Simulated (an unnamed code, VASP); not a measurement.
# SrHfO3 in two plane-wave programs

Aim: how closely do two programs agree when they are given the same cell, functional and k mesh? The cell is taken from a series of VASP runs on this material, whose earlier steps may have relaxed, scaled or displaced it; both programs get it as it stands.

Calculated with the unnamed code; plane waves, with VASP 6.6.1 beside it; relaxation of cell and atoms at PBEsol and zone-centre phonons at PBEsol.

### Step 1. Starting point

The structure is cubic, space group Pm-3m (No. 221). Conventional cell: a = 4.095 Å, b = 4.095 Å, c = 4.095 Å, α = 90.00°, β = 90.00°, γ = 90.00°. Nearest to Hf lie 6 O at 2.05 Å. Sr has 12 O at 2.90 Å nearest. Nearest to O lie 2 Hf at 2.05 Å and 4 Sr at 2.90 Å. Farther neighbours and most contacts between anions are not listed.

### Step 2. VASP: relaxation of cell and atoms, PBEsol

The relaxed volume is the usual yardstick between codes: its relative difference is about their pressure difference at one cell divided by the bulk modulus.

Lines of VASP's logs that name or quote its potential files are left out.

Input file INCAR:

```
SYSTEM = SrHfO3
PREC = Accurate
ENCUT = 560
EDIFF = 1E-07
NELM = 100
ISMEAR = 0
SIGMA = 0.03
LREAL = .FALSE.
ALGO = Normal
GGA = PS
NBANDS = 25
LASPH = .TRUE.
LORBIT = 11
LWAVE = .FALSE.
LCHARG = .FALSE.
KPAR = 8
IBRION = 2
NSW = 50
ISIF = 3
EDIFFG = -0.002
```

Input file POSCAR:

```
SrHfO3
1.0
    4.0953894637      0.0000000000      0.0000000000
    0.0000000000      4.0953894637      0.0000000000
    0.0000000000      0.0000000000      4.0953894637
Hf Sr O
1 1 3
Direct
    0.0000000000      0.0000000000      0.0000000000
    0.5000000000      0.5000000000      0.5000000000
    0.0000000000      0.0000000000      0.5000000000
    0.0000000000      0.5000000000      0.0000000000
    0.5000000000      0.0000000000      0.0000000000
```

Input file KPOINTS:

```
Automatic mesh
0
Gamma
6 6 6
0 0 0
```

PAW data sets: Hf_pv, Sr_sv and O (PBE family, release 64).

Run with:

```
> mpirun -np 8 vasp_std
```

Numbers of over 12 decimals in the logs are rounded to 6 here.

Log:

```text
[banner, memory and clock lines left out]
running    8 mpi-ranks, on    1 nodes
 distrk:  each k-point on    1 cores,    8 groups
 distr:  one band on    1 cores,    1 groups

 POSCAR found type information on POSCAR HfSrO
 POSCAR found :  3 types and       5 ions
|                                                                             |
|           W    W    AA    RRRRR   N    N  II  N    N   GGGG   !!!           |
|           W    W   A  A   R    R  NN   N  II  NN   N  G    G  !!!           |
|           W    W  A    A  R    R  N N  N  II  N N  N  G       !!!           |
|           W WW W  AAAAAA  RRRRR   N  N N  II  N  N N  G  GGG   !            |
|           WW  WW  A    A  R   R   N   NN  II  N   NN  G    G                |
|           W    W  A    A  R    R  N    N  II  N    N   GGGG   !!!           |
|                                                                             |
|     For optimal performance we recommend to set                             |
|       NCORE = 2 up to number-of-cores-per-socket                            |
|     NCORE specifies how many cores store one orbital (NPAR=cpu/NCORE).      |
|     This setting can greatly improve the performance of VASP for DFT.       |
|     The default, NCORE=1 might be grossly inefficient on modern             |
|     multi-core architectures or massively parallel machines. Do your        |
|     Unfortunately you need to use the default for GW and RPA                |
|     calculations (for HF NCORE is supported but not extensively tested      |
|     yet).                                                                   |
|                                                                             |

|                                                                             |
|               ----> ADVICE to this user running VASP <----                  |
|                                                                             |
|     You enforced a specific xc type in the INCAR file but a different       |
|     [... a line on the potential file left out ...]
|     I HOPE YOU KNOW WHAT YOU ARE DOING!                                     |
|                                                                             |

 LDA part: xc-table for (Slater+PW92), standard interpolation
 POSCAR, INCAR and KPOINTS ok, starting setup
 FFT: planning ... GRIDC
 FFT: planning ... GRID_SOFT
 FFT: planning ... GRID
 WAVECAR not read
 entering main loop
       N       E                     dE             d eps       ncg     rms          rms(c)
DAV:   1     0.228108710103E+03    0.22811E+03   -0.22004E+04  1000   0.156E+03
DAV:   2    -0.382434944357E+02   -0.26635E+03   -0.25947E+03  1296   0.357E+02
DAV:   3    -0.509657360234E+02   -0.12722E+02   -0.12679E+02  1438   0.740E+01
DAV:   4    -0.512592770183E+02   -0.29354E+00   -0.29313E+00  1517   0.824E+00
DAV:   5    -0.512625666573E+02   -0.32896E-02   -0.32894E-02  1329   0.778E-01    0.692E+01
DAV:   6    -0.453201329415E+02    0.59424E+01   -0.31342E+01  1141   0.314E+01    0.581E+01
DAV:   7    -0.451675104236E+02    0.15262E+00   -0.18304E+00  1266   0.885E+00    0.322E+01
DAV:   8    -0.451335460806E+02    0.33964E-01   -0.16824E-01  1380   0.361E+00    0.472E+00
DAV:   9    -0.451268783250E+02    0.66678E-02   -0.52147E-02  1294   0.147E+00    0.206E+00
DAV:  10    -0.451265300670E+02    0.34826E-03   -0.61407E-03  1329   0.497E-01    0.119E-01
DAV:  11    -0.451265243043E+02    0.57627E-05   -0.44855E-04  1274   0.143E-01    0.222E-01
DAV:  12    -0.451265323718E+02   -0.80675E-05   -0.12080E-04  1481   0.771E-02    0.777E-02
DAV:  13    -0.451265342910E+02   -0.19191E-05   -0.14701E-05  1336   0.221E-02    0.201E-02
DAV:  14    -0.451265333738E+02    0.91711E-06   -0.33041E-06  1255   0.131E-02    0.276E-02
DAV:  15    -0.451265330514E+02    0.32240E-06   -0.68509E-07  1242   0.503E-03    0.517E-03
DAV:  16    -0.451265330754E+02   -0.23913E-07   -0.54913E-08   799   0.170E-03
   1 F= -.45126533E+02 E0= -.45126533E+02  d E =-.451265E+02
 curvature:   0.00 expect dE= 0.000E+00 dE for cont linesearch  0.000E+00
 trial: gam= 0.00000 g(F)=  0.000E+00 g(S)=  0.221E-07 ort = 0.000E+00 (trialstep = 0.100E+01)
 search vector abs. value=  0.222E-07
 reached required accuracy - stopping structural energy minimisation
```

Parts of OUTCAR (step 2):

```text
ion  position               nearest neighbor table
   1  0.000  0.000  0.000-   3 2.05   4 2.05   5 2.05   3 2.05   4 2.05   5 2.05   2 3.55   2 3.55
                             2 3.55   2 3.55   2 3.55   2 3.55   2 3.55   2 3.55
   2  0.500  0.500  0.500-   3 2.90   4 2.90   5 2.90   4 2.90   5 2.90   3 2.90   5 2.90   5 2.90
                             3 2.90   4 2.90   4 2.90   3 2.90   1 3.55   1 3.55   1 3.55   1 3.55
   3  0.000  0.000  0.500-   1 2.05   1 2.05   2 2.90   2 2.90   2 2.90   2 2.90
   4  0.000  0.500  0.000-   1 2.05   1 2.05   2 2.90   2 2.90   2 2.90   2 2.90
   5  0.500  0.000  0.000-   1 2.05   1 2.05   2 2.90   2 2.90   2 2.90   2 2.90

  LATTYP: Found a simple cubic cell.
 ALAT       =     4.0953894637

 Subroutine GETGRP returns: Found 48 space group operations
 (whereof 48 operations were pure point group operations)

The static configuration has the point symmetry O_h .

 Found     20 irreducible k-points:

   k-points           NKPTS =     20   k-points in BZ     NKDIM =     20   number of bands    NBANDS=     25

   dimension x,y,z NGX =    32 NGY =   32 NGZ =   32
   dimension x,y,z NGXF=    64 NGYF=   64 NGZF=   64

   ENCUT  =  560.0 eV  41.16 Ry    6.42 a.u.   7.90  7.90  7.90*2*pi/ulx,y,z

   NELECT =      38.0000    total number of electrons

 k-points in reciprocal lattice and weights: Automatic mesh
   0.00000000  0.00000000  0.00000000       0.005
   0.16666667  0.00000000  0.00000000       0.028
   0.33333333  0.00000000  0.00000000       0.028
   0.50000000  0.00000000  0.00000000       0.014
   0.16666667  0.16666667  0.00000000       0.056
   0.33333333  0.16666667  0.00000000       0.111
   0.50000000  0.16666667  0.00000000       0.056
   0.33333333  0.33333333  0.00000000       0.056
   0.50000000  0.33333333  0.00000000       0.056
[...]
0.50000000  0.50000000  0.33333333       0.028
   0.50000000  0.50000000  0.50000000       0.005

 average (electrostatic) potential at core
       1 -37.2654       2 -36.5727       3 -70.7445       4 -70.7445       5 -70.7445

 E-fermi :   2.5119

 k-point     1 :       0.0000    0.0000    0.0000
  band No.  band energies     occupation
    ...
     15       1.3414      2.00000
     16       1.3414      2.00000
     17       2.0968      2.00000
     18       2.0968      2.00000
     19       2.0968      2.00000
     20       6.0675      0.00000
     21       6.0675      0.00000
     22       6.0675      0.00000
     23       6.9920      0.00000
     24       7.3282      0.00000
    ...

 k-point     2 :       0.1667    0.0000    0.0000
  band No.  band energies     occupation
    ...
     15       1.0677      2.00000
     16       1.1446      2.00000
     17       1.2788      2.00000
     18       2.0168      2.00000
     19       2.0168      2.00000
     20       6.1893      0.00000
     21       6.7360      0.00000
     22       6.7360      0.00000
     23       7.5592      0.00000
     24       7.7414      0.00000
    ...

 k-point     3 :       0.3333    0.0000    0.0000
  band No.  band energies     occupation
    ...
     15       0.5785      2.00000
     16       0.5785      2.00000
     17       0.7993      2.00000
     18       1.9294      2.00000
     19       1.9294      2.00000
     20       6.4789      0.00000
     21       8.1229      0.00000
     22       8.1229      0.00000
     23       8.4132      0.00000
     24       8.5788      0.00000
    ...

  Total        0.0008730      0.0008730      0.0008730     -0.0000000     -0.0000000      0.0000000
  in kB        0.0203640      0.0203640      0.0203640     -0.0000000     -0.0000000      0.0000000
  external PRESSURE =       0.0203640 kB  Pullay stress =       0.0000000 kB

  energy-cutoff  :      560.00
  volume of cell :       68.69
      direct lattice vectors                 reciprocal lattice vectors
     4.095389464  0.000000000  0.000000000     0.244177021  0.000000000  0.000000000
     0.000000000  4.095389464  0.000000000     0.000000000  0.244177021  0.000000000
     0.000000000  0.000000000  4.095389464     0.000000000  0.000000000  0.244177021

 POSITION                                       TOTAL-FORCE (eV/Angst)
 -----------------------------------------------------------------------------------
      0.00000      0.00000      0.00000         0.000000      0.000000      0.000000
      2.04769      2.04769      2.04769         0.000000      0.000000      0.000000
      0.00000      0.00000      2.04769         0.000000      0.000000      0.000000
      0.00000      2.04769      0.00000         0.000000      0.000000      0.000000
      2.04769      0.00000      0.00000         0.000000      0.000000      0.000000
 -----------------------------------------------------------------------------------
    total drift:                                0.000000      0.000000     -0.000000

  FREE ENERGIE OF THE ION-ELECTRON SYSTEM (eV)
  ---------------------------------------------------
  free  energy   TOTEN  =       -45.1265330754 eV

  energy  without entropy=      -45.1265330754  energy(sigma->0) =      -45.12653308

 reached required accuracy - stopping structural energy minimisation

 total charge
# of ion       s       p       d       tot
------------------------------------------
    1        0.360   6.819   1.618   8.797
    2        1.993   5.742   0.167   7.902
    3        1.553   3.494   0.000   5.047
    4        1.553   3.494   0.000   5.047
    5        1.553   3.494   0.000   5.047
--------------------------------------------------
tot          7.011  23.044   1.785  31.840

[... 3 further parts left out ...]
```

CONTCAR:

```
SrHfO3
   1.00000000000000
     4.0953894637000001    0.0000000000000000    0.0000000000000000
     0.0000000000000000    4.0953894637000001    0.0000000000000000
     0.0000000000000000    0.0000000000000000    4.0953894637000001
  Hf              Sr              O
     1     1     3
Direct
     0.0000000000000000    0.0000000000000000    0.0000000000000000
     0.5000000000000000    0.5000000000000000    0.5000000000000000
     0.0000000000000000    0.0000000000000000    0.5000000000000000
     0.0000000000000000    0.5000000000000000    0.0000000000000000
     0.5000000000000000    0.0000000000000000    0.0000000000000000
```

Harder data sets than Hf_pv exist (the GW ones), and pressures, volumes and forces can shift noticeably with them.

### Step 3. The unnamed code: relaxation of cell and atoms, PBEsol

The unnamed code runs on its default PAW (the set named soft_2) files.

The same cell, functional, mesh and smearing now go to the unnamed code, which takes its cutoff from its data sets.

Input file input.yaml:

```yaml
crystal:
  lattice:
    - [4.0953894637, 0.0, 0.0]
    - [0.0, 4.0953894637, 0.0]
    - [0.0, 0.0, 4.0953894637]
  atoms:
    - { symbol: Hf, position: [0.0, 0.0, 0.0] }
    - { symbol: Sr, position: [0.5, 0.5, 0.5] }
    - { symbol: O, position: [0.0, 0.0, 0.5] }
    - { symbol: O, position: [0.0, 0.5, 0.0] }
    - { symbol: O, position: [0.5, 0.0, 0.0] }
hamiltonian:
  xc: pbesol
  pseudopotentials: { kind: paw }
kpoints:
  mp_grid: { grid: [6, 6, 6] }
scf:
  occupations: { method: gaussian, width: 0.03 }
relax:
  f_tol: 0.01
  max_steps: 60
  cell: { stress_tol: 0.05 }
output:
  forces: true
  stress: true
```

Run with:

```
> dft run input.yaml --threads 4 --pin off --max-ram 9216MiB --backend cpu --events-out ev --progress --plain --runs-dir out
```

Log:

```text
Engine: dft, aarch64-unknown-linux-gnu
Pseudopotentials: kind: paw
Pseudopotential: Hf, paw, valence charge 26, recommended cutoff 420 eV (normal), Hf.paw
Pseudopotential: Sr, paw, valence charge 10, recommended cutoff 420 eV (normal), Sr.paw
Pseudopotential: O, paw, valence charge 6, recommended cutoff 420 eV (normal), O.paw
Functional definition: PBEsol
  exchange = pbesol_x
  correlation = pbesol_c
Crystal: 5 atoms, lattice volume = 68.689 Å³
Basis set: ecut = 420 eV, 1357 PW (Γ), exchange–correlation on 60×60×60 points (8 copies of the dense FFT grid, shifted against one another)
Bands: 33, of which v1, the nominal top of the filled ones, is band 27 counted from 1 (26 counted from 0)
Symmetry: 48 space group operations
Space group: Pm-3m (ITA 221), of the structure as read, at distance tolerance 4.1e-5 Å
k-points: 20 of 216
Non-local potential: Hf, projectors of the file, l = 0: 3, l = 1: 2, l = 2: 2, l = 3: 3
Non-local potential: Sr, projectors of the file, l = 0: 3, l = 1: 2, l = 2: 2
Non-local potential: O, projectors of the file, l = 0: 2, l = 1: 2, l = 2: 1
PAW form: soft (Blöchl's): semilocal exchange-correlation on the pseudo side does not see the compensation charge
PAW frozen core: Hf, regenerated for the run's functional, and the local potential with it (the file was generated under x = pbe(κ = 0.804, μ = 0.219515), c = pbe(β = 0.066725))
PAW frozen core: Sr, regenerated for the run's functional, and the local potential with it (the file was generated under x = pbe(κ = 0.804, μ = 0.219515), c = pbe(β = 0.066725))
PAW frozen core: O, regenerated for the run's functional, and the local potential with it (the file was generated under x = pbe(κ = 0.804, μ = 0.219515), c = pbe(β = 0.066725))
PAW one-centre angular grid: Hf, 590 points (default); XC on 64 Gauss nodes
PAW one-centre angular grid: Sr, 110 points (default); XC on 64 Gauss nodes
PAW one-centre angular grid: O, 110 points (default); XC on 64 Gauss nodes
Initial density: superposition of atomic densities (neutral atoms: chi_scale 0, normalization atom), corrected by the library's trained network
Initial wavefunctions: pseudopotential atomic-orbital guess
Functional: x = pbesol(κ = 0.804, μ = 0.123457), c = pbesol(β = 0.046)
SCF iter   1: F=—  HF=-20782.018234 eV  |F-HF|=—  |Δ(HF+E_count)|=         —  Δρ=1.63e-2  dr2=1.54e-1  ethr=1.77e-3  ⟨swp⟩=7.8  Hψ=2968  notcnv=0
preconditioner: auto → Resta (q_TF=auto, 2.621 Å⁻¹)  ε∞=4.5  [insulator: Δε(μ)=3.465 eV  Ē_g=16.982 eV  σ=0.030 eV  W_gap=1.00  n_scr=18 (ndim 8)  ℏωp=31.7 eV  f_vac=0.016  D(μ)=0.00/eV (n_scr^D=0)  ε∞_Penn≈4.5]
SCF iter   2: F=—  HF=-20781.980013 eV  |F-HF|=—  |Δ(HF+E_count)|=   3.82e-2  Δρ=2.95e-3  dr2=2.23e-3  ethr=2.86e-4  ⟨swp⟩=2.2  Hψ=1293  notcnv=0  defer=34
SCF iter   3: F=—  HF=-20781.979776 eV  |F-HF|=—  |Δ(HF+E_count)|=   2.37e-4  Δρ=1.20e-3  dr2=6.39e-4  ethr=4.14e-6  ⟨swp⟩=2.0  Hψ=1092  notcnv=0  defer=35
SCF iter   4: F=—  HF=-20781.979842 eV  |F-HF|=—  |Δ(HF+E_count)|=   6.54e-5  Δρ=5.24e-4  dr2=1.15e-4  ethr=1.18e-6  ⟨swp⟩=2.1  Hψ=1032  notcnv=0  defer=35
SCF iter   5: F=—  HF=-20781.979795 eV  |F-HF|=—  |Δ(HF+E_count)|=   4.67e-5  Δρ=1.20e-4  dr2=5.99e-6  ethr=2.13e-7  ⟨swp⟩=2.0  Hψ=1004  notcnv=0  defer=35
SCF iter   6: F=—  HF=-20781.979825 eV  |F-HF|=—  |Δ(HF+E_count)|=   3.01e-5  Δρ=3.87e-5  dr2=1.17e-6  ethr=1.11e-8  ⟨swp⟩=2.0  Hψ=1165  notcnv=0  defer=35
SCF iter   7: F=-20781.979825 eV  HF=-20781.979825 eV  |F-HF|=1.09e-8  |Δ(HF+E_count)|=   1.57e-7  Δρ=5.02e-6  dr2=2.99e-8  ethr=1.85e-10  ⟨swp⟩=3.8  Hψ=3040  notcnv=0
SCF 1 converged in 7 iterations: F = -20781.979825 eV  dr2 = 2.99e-8
  greatest PAW one-centre occupation: 0.999 electrons in one spin orbital (limit 2), on the Hf atom at site 0 (counted from 0), in its partial waves of l = 0
relax step   1: F+E_penalty+E_count = -20781.97982510 eV  Δ(F+E_penalty+E_count) = +0.000e0 eV  max|allowed force component| = 3.771e-29 eV/Å  Δτ_max = 0.0000 Å  P = +1.322 GPa  Ω = 68.689 Å³  (7 SCF iters, dr2 threshold 1.00e-7 eV, accepted)
[...]
relax step   2: F+E_penalty+E_count = -20781.97916389 eV  Δ(F+E_penalty+E_count) = +6.612e-4 eV  max|allowed force component| = 2.337e-30 eV/Å  Δτ_max = 0.0000 Å  P = -0.484 GPa  Ω = 69.382 Å³  energy of the carried Pulay correction = -2.440e-3 eV  (6 SCF iters, dr2 threshold 5.00e-7 eV, accepted)
[...]
relax step   3: F+E_penalty+E_count = -20781.98010731 eV  Δ(F+E_penalty+E_count) = -9.434e-4 eV  max|allowed force component| = 1.966e-30 eV/Å  Δτ_max = 0.0000 Å  P = -0.006 GPa  Ω = 69.195 Å³  energy of the carried Pulay correction = -1.784e-3 eV  (4 SCF iters, dr2 threshold 5.00e-7 eV, accepted)
[...]
relax step   4: F+E_penalty+E_count = -20781.98200553 eV  Δ(F+E_penalty+E_count) = -1.898e-3 eV  max|allowed force component| = 1.397e-30 eV/Å  Δτ_max = 0.0000 Å  P = +0.044 GPa  Ω = 69.195 Å³  stress off target by 4.45e-2 GPa  SCF on the basis re-selected at this cell (its energy is not comparable with the rows above)  (7 SCF iters)
basis re-selected at this cell: Δ(F+E_penalty+E_count) = -1.898e-3 eV, ΔP = +0.051 GPa vs the last step (what re-selecting the basis moved, of the pressure what is left beyond the Pulay correction that the steps carried, after the strain that the cell walked since its last selection, with what the two solves' SCF thresholds leave and, on support functions, any second-order correction that the steps lacked; it is no m [...]
SCF converged after 7 iterations
Free energy (F): -20781.982006 eV
Harris-Foulkes:  -20781.982006 eV  (|F-HF|=0.00e0)
Internal energy: -20781.982006 eV  (E = F + TS)
E sigma→0 (E₀):  -20781.982006 eV
Fermi energy:    12.783054 eV
--- Per-component energies (eV) ---
  E_band       = -120.654419
  E_kinetic    = 1193.216879
  E_local      = -8241.129612  (includes V_loc(G=0)·N_el)
  E_nonlocal   = -888.426055
  E_hartree    = 3628.416258
  E_xc         = -689.753035
  E_vxc        = -710.368973  (∫ρ·V_xc dr)
  E_paw        = -9909.911641  (= ΣΔE_a)
  E_vpaw       = 1269.213500  (= ΣTr[D̂ρ^β])
  E_aug_tail   = 0.007432  (compensation charges beyond the density's cutoff)
  E_ewald      = -5875.893535
  E_core_change = 1.491303  (= ΣΔE_core)
  E_smearing   = -0.000000  (= −TS)
  E_closure    = 0.000000  (closes the sum)
  Σ components = -20781.982006   (vs F -20781.982006, Δ=0.00e0)
--- Forces (eV/Å), atoms counted from 1 ---
  atom   1  Hf    -0.00000000    -0.00000000    -0.00000000
  atom   2  Sr     0.00000000     0.00000000     0.00000000
  atom   3  O     -0.00000000     0.00000000    -0.00000000
  atom   4  O     -0.00000000     0.00000000    -0.00000000
  atom   5  O      0.00000000     0.00000000     0.00000000
  max |Σ_I F_I| component: 2.22e-30 eV/Å
--- Stress (GPa, compression-positive) ---
        0.044486      -0.000000      -0.000000
       -0.000000       0.044486      -0.000000
       -0.000000      -0.000000       0.044486
  P = ⅓ Tr σ = 0.0445 GPa (0.445 kbar)
--- Relaxed structure (3 steps of the walk, 3 accepted, 1 SCFs on fresh bases) ---
  F+E_penalty+E_count = -20781.98200553 eV   max|allowed force component| = 1.397e-30 eV/Å   (the final SCF, on the basis selected at the relaxed cell)
  cell:  # Å, volume = 69.1948 Å³
    - [4.105423, 0, 0]
    - [0, 4.105423, 0]
    - [0, 0, 4.105423]
  atoms:
    - { symbol: Hf, position: [0, 0, 0] }
    - { symbol: Sr, position: [0.5, 0.5, 0.5] }
    - { symbol: O, position: [0, 0, 0.5] }
    - { symbol: O, position: [0, 0.5, 0] }
    - { symbol: O, position: [0.5, 0, 0] }
```

The job ended after 5 s (4 threads of Arm Neoverse N1, shared host; peak memory 0.4 GiB).

### Step 4. Comparison

Known differences besides the potentials themselves: both relaxations stop at a tolerance, which leaves soft axes loose, and VASP keeps its plane-wave basis; the data sets hold 54 valence electrons in the unnamed code (default PAW (the set named soft_2) files) and 38 in VASP; the cutoff is 420 eV in the unnamed code and 560 eV in VASP; the unnamed code makes its cores anew for this functional, VASP keeps those of its PBE data sets; the unnamed code adds a Pulay correction to the stress that steers its cell, VASP none. Total energies have different zeros and are not compared.

The two programs side by side:

```
                                         quantity  unnamed  VASP  difference
                                      volume (Å³)   69.19  68.69     +0.74 %
edge a after relaxation, in the typed setting (Å)   4.105  4.095     +0.24 %
```

The walks stopped with 0.04 GPa left in the unnamed code and 0.00 GPa in VASP; each walk ends within a tolerance, so the volume difference is uncertain by about these residues over the bulk modulus, most in soft cells.

[end of part 1 of 2]

[Lines on the potential files, build, host, timing and source positions are cut from VASP's logs without a mark.]

[Logs are printed without paths, hosts, clocks, repeated set-up lines and the standing remarks that a program may print on its own settings, such as how far it seeks lower states.]

[Hosts, paths, dates, database ids (printed as entryN), source tags and the programs' standing remarks are cut or masked in the printed files.]
